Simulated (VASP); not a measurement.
# EuGe3Ir (I4mm) in VASP: electric field gradients with r2SCAN

Aim: the electric field gradients of EuGe3Ir with r2SCAN.

Program: VASP 6.6.1. These are calculated values, not measurements. Logs are shortened: lines on timing, memory, paths and dates and some standing lists are left out, and cuts for length are marked.

## (1) Starting point

The structure is tetragonal, space group I4mm (No. 107). The conventional cell has a = 4.472 Å, b = 4.472 Å, c = 10.135 Å, α = 90.00°, β = 90.00°, γ = 90.00°. Eu (site symmetry 4mm) is surrounded by 12 Ge at 3.28 to 3.42 Å and 5 Ir at 3.52 Å. Ge (site symmetry 2mm) has 2 Ir at 2.47 Å and 2 Ge at 2.77 Å as nearest neighbours. Around Ge (site symmetry 4mm) lie 1 Ir at 2.40 Å. Ir (site symmetry 4mm) is surrounded by 5 Ge at 2.40 to 2.47 Å.

The cell is a database's computed one.

## (2) Electric field gradients, r2SCAN, collinear spin, ferromagnetic start

INCAR reads:

```
ALGO = Normal ; EDIFF = 1E-7
ENCUT = 520 ; ISIF = 2
ISMEAR = -1 ; ISPIN = 2
LASPH = T ; LCHARG = F
LEFG = T ; LMAXMIX = 6
LMIXTAU = T ; LORBIT = 11
LREAL = F ; LWAVE = F
MAGMOM = 7 0 0 0 0 ; METAGGA = R2SCAN
NELM = 100 ; PREC = Accurate
SIGMA = 0.05
```

KPOINTS reads:

```
k-points
0
Gamma
  10 10 10
```

POSCAR reads:

```
EuGe3Ir
1.0
   -2.2361540000      2.2361540000      5.0673730000
    2.2361540000     -2.2361540000      5.0673730000
    2.2361540000      2.2361540000     -5.0673730000
Eu Ge Ir
1 3 1
Direct
    0.0003510000      0.0003510000      0.0000000000
    0.2450760000      0.7450760000      0.5000000000
    0.7450760000      0.2450760000      0.5000000000
    0.5843810000      0.5843810000      0.0000000000
    0.3477160000      0.3477160000      0.0000000000
```

Potentials or basis: VASP PAW PBE potentials, release 64 (Eu, Ge_d, Ir).

The run is started by

```bash
$ cat potpaw_PBE.64/Eu/POTCAR potpaw_PBE.64/Ge_d/POTCAR potpaw_PBE.64/Ir/POTCAR > POTCAR
$ mpirun -np 1 vasp_std > vasp.out
```

OUTCAR:

```text
EDIFF = 1E-7
   ENCUT = 520
   ISIF = 2
   ISMEAR = -1
   ISPIN = 2
   LASPH = T
   LORBIT = 11
   LREAL = F
   METAGGA = R2SCAN
   NELM = 100
   PREC = Accurate

 ion  position               nearest neighbor table
   1  0.000  0.000  0.000-
   2  0.245  0.745  0.500-   5 2.47   5 2.47   4 2.77   4 2.77
   3  0.745  0.245  0.500-   5 2.47   5 2.47   4 2.77   4 2.77
   4  0.584  0.584  0.000-   5 2.40   3 2.77   2 2.77   2 2.77   3 2.77
   5  0.348  0.348  0.000-   4 2.40   3 2.47   2 2.47   2 2.47   3 2.47

  LATTYP: Found a body centered tetragonal cell.
 ALAT       =     4.4723080000
 C/A-ratio  =     2.2661109208

  Lattice vectors:

 A1 = (  -2.2361540000,   2.2361540000,   5.0673730000)
 A2 = (   2.2361540000,  -2.2361540000,   5.0673730000)
 A3 = (   2.2361540000,   2.2361540000,  -5.0673730000)

Analysis of symmetry for initial positions (statically):
=====================================================================
 Subroutine PRICEL returns:
 Original cell was already a primitive cell.

 Routine SETGRP: Setting up the symmetry group for a
 body centered tetragonal supercell.

 Subroutine GETGRP returns: Found  8 space group operations
 (whereof  8 operations were pure point group operations)
 out of a pool of 16 trial point group operations.

The static configuration has the point symmetry C_4v.

Analysis of symmetry for dynamics (positions and initial velocities):
=====================================================================
 Subroutine PRICEL returns:
 Original cell was already a primitive cell.

 Routine SETGRP: Setting up the symmetry group for a
 body centered tetragonal supercell.

 Subroutine GETGRP returns: Found  8 space group operations
 (whereof  8 operations were pure point group operations)
 out of a pool of 16 trial point group operations.

The dynamic configuration has the point symmetry C_4v.

Analysis of structural, dynamic, and magnetic symmetry:
=====================================================================
 Subroutine PRICEL returns:
 Original cell was already a primitive cell.

[... 2438 lines left out ...]
  -------------------------------------------------------------------------------------
  Total       -1.7239901     -1.7239901     -1.7867954      0.0000000     -0.0000000      0.0000000
  in kB      -27.2520436    -27.2520436    -28.2448405      0.0000000     -0.0000000      0.0000000
  external PRESSURE =     -27.5829759 kB  Pullay stress =       0.0000000 kB

 VOLUME and BASIS-vectors are now :
 -----------------------------------------------------------------------------
  energy-cutoff  :      520.00
  volume of cell :      101.36
      direct lattice vectors                 reciprocal lattice vectors
    -2.236154000  2.236154000  5.067373000     0.000000000  0.223598196  0.098670455
     2.236154000 -2.236154000  5.067373000     0.223598196  0.000000000  0.098670455
     2.236154000  2.236154000 -5.067373000     0.223598196  0.223598196  0.000000000

 POSITION                                       TOTAL-FORCE (eV/Angst)
 -----------------------------------------------------------------------------------
      0.00000      0.00000      0.00356        -0.000000     -0.000000      0.137398
      2.23615      0.00000      2.48378         0.000000      0.000000     -0.103867
      0.00000      2.23615      2.48378         0.000000      0.000000     -0.103867
      0.00000      0.00000      5.92255        -0.000000     -0.000000      0.050450
      0.00000      0.00000      3.52401        -0.000000     -0.000000      0.019887
 -----------------------------------------------------------------------------------
    total drift:                               -0.000025     -0.000025      0.003175

  FREE ENERGIE OF THE ION-ELECTRON SYSTEM (eV)
  ---------------------------------------------------
  free  energy   TOTEN  =      -136.9420710618 eV

  energy  without entropy=     -136.9202566545  energy(sigma->0) =     -136.93116386

 Electric field gradients (V/A^2)
---------------------------------------------------------------------
 ion       V_xx      V_yy      V_zz      V_xy      V_xz      V_yz
---------------------------------------------------------------------
   1     -12.958   -12.958    25.917    -0.001    -0.001    -0.001
   2     -94.595   161.392   -66.797    -0.000     0.001     0.001
   3     161.392   -94.595   -66.797    -0.000     0.001     0.001
   4      53.081    53.081  -106.162    -0.001     0.001     0.001
   5      29.001    29.001   -58.003    -0.000    -0.000    -0.000
---------------------------------------------------------------------

 Electric field gradients after diagonalization (V/A^2)
 (convention: |V_zz| > |V_xx| > |V_yy|)
----------------------------------------------------------------------
 ion       V_xx      V_yy      V_zz     asymmetry (V_yy - V_xx)/ V_zz
----------------------------------------------------------------------
   1     -12.959   -12.958    25.917       0.000
   2     -94.595   -66.797   161.392       0.172
   3     -94.595   -66.797   161.392       0.172
   4      53.082    53.080  -106.162       0.000
   5      29.001    29.001   -58.003       0.000
----------------------------------------------------------------------

           NMR quadrupolar parameters

 Cq : quadrupolar parameter    Cq=e*Q*V_zz/h
 eta: asymmetry parameters     (V_yy - V_xx)/ V_zz
 Q  : nuclear electric quadrupole moment in mb (millibarn)
----------------------------------------------------------------------
 ion       Cq(MHz)       eta       Q (mb)
----------------------------------------------------------------------
   1       0.063       0.000       1.000
   2       0.390       0.172       1.000
   3       0.390       0.172       1.000
   4      -0.257       0.000       1.000
   5      -0.140       0.000       1.000
----------------------------------------------------------------------

 total charge

# of ion       s       p       d       f       tot
--------------------------------------------------
    1        2.032   5.782   0.330   6.609  14.753
    2        1.137   1.153  10.060   0.000  12.350
    3        1.137   1.153  10.060   0.000  12.350
    4        1.139   1.182  10.044   0.000  12.366
    5        0.682   0.657   7.189   0.000   8.528
--------------------------------------------------
tot          6.128   9.928  37.682   6.609  60.347

 magnetization (x)

# of ion       s       p       d       f       tot
--------------------------------------------------
    1       -0.025  -0.191   0.067   6.583   6.434
    2       -0.005  -0.012   0.001   0.000  -0.016
    3       -0.005  -0.012   0.001   0.000  -0.016
    4       -0.004  -0.010   0.001   0.000  -0.012
    5       -0.006  -0.003  -0.047   0.000  -0.056
--------------------------------------------------
tot         -0.045  -0.227   0.023   6.583   6.334
```

Run time: 2.2 h. Hardware: 1 thread of Intel Xeon 6975P-C (Granite Rapids), shared host; peak memory 1.1 GiB.

What came out:

```
Free energy                                           : -136.9421 eV
Pressure                                              : -2.8 GPa
Largest force                                         : 0.137 eV/Å
Band gap on the k mesh                                : none (metal or under the smearing width)
Net moment                                            : 6.76 μB per cell
Site moments                                          : Eu +6.43; Ge -0.02, -0.01; Ir -0.06 μB
Valence electrons inside the program's atomic spheres : Eu 14.75; Ge 12.35, 12.37; Ir 8.53
```

Forces on the atoms (eV/Å):
```
Eu   0.000  0.000  0.137
Ge   0.000  0.000 -0.104
Ge   0.000  0.000 -0.104
Ge   0.000  0.000  0.050
Ir   0.000  0.000  0.020
```

Levels at points of the mesh, in eV from the Fermi level:
Spin up:
| k point | band 33 | band 34 | band 35 | band 36 | band 37 | band 38 | band 39 | band 40 | band 41 | band 42 |
| --- | --- | --- | --- | --- | --- | --- | --- | --- | --- | --- |
| (0.00, 0.00, 0.00) | -0.46 | -0.46 | -0.33 | -0.31 | -0.22 | 0.66 | 0.66 | 1.49 | 1.96 | 3.64 |
| (0.50, 0.00, 0.00) | -0.45 | -0.40 | -0.32 | -0.31 | -0.25 | 0.38 | 0.94 | 1.99 | 2.50 | 2.66 |
| (0.50, 0.50, 0.00) | -0.46 | -0.35 | -0.35 | -0.34 | -0.32 | -0.25 | 2.59 | 3.69 | 4.03 | 4.27 |
| (0.50, 0.50, 0.50) | -0.31 | -0.27 | -0.27 | -0.24 | -0.18 | 1.62 | 1.62 | 2.04 | 2.44 | 3.22 |
Spin down:
| k point | band 27 | band 28 | band 29 | band 30 | band 31 | band 32 | band 33 | band 34 | band 35 | band 36 |
| --- | --- | --- | --- | --- | --- | --- | --- | --- | --- | --- |
| (0.00, 0.00, 0.00) | -2.62 | -2.47 | -1.10 | -1.10 | 0.38 | 0.38 | 1.79 | 2.25 | 4.55 | 4.68 |
| (0.50, 0.00, 0.00) | -3.04 | -2.53 | -1.58 | -0.74 | 0.02 | 0.79 | 2.16 | 2.71 | 3.15 | 4.29 |
| (0.50, 0.50, 0.00) | -3.03 | -2.79 | -2.22 | -1.63 | -1.40 | 2.75 | 3.72 | 4.23 | 4.90 | 4.97 |
| (0.50, 0.50, 0.50) | -2.38 | -2.38 | -1.82 | -0.03 | 2.07 | 2.07 | 2.62 | 2.80 | 3.21 | 3.65 |

Electric field gradients, principal values (V/Å²):
```tsv
atom	Vxx	Vyy	Vzz
1 Eu	-12.958	-12.959	25.917
2 Ge	-66.797	-94.595	161.392
3 Ge	-66.797	-94.595	161.392
4 Ge	53.080	53.082	-106.162
5 Ir	29.001	29.001	-58.003
```

Caveat: the PAW data sets were made with another functional, which shifts forces and pressure a little; without U or exact exchange the f levels are misplaced, which can shift volumes.
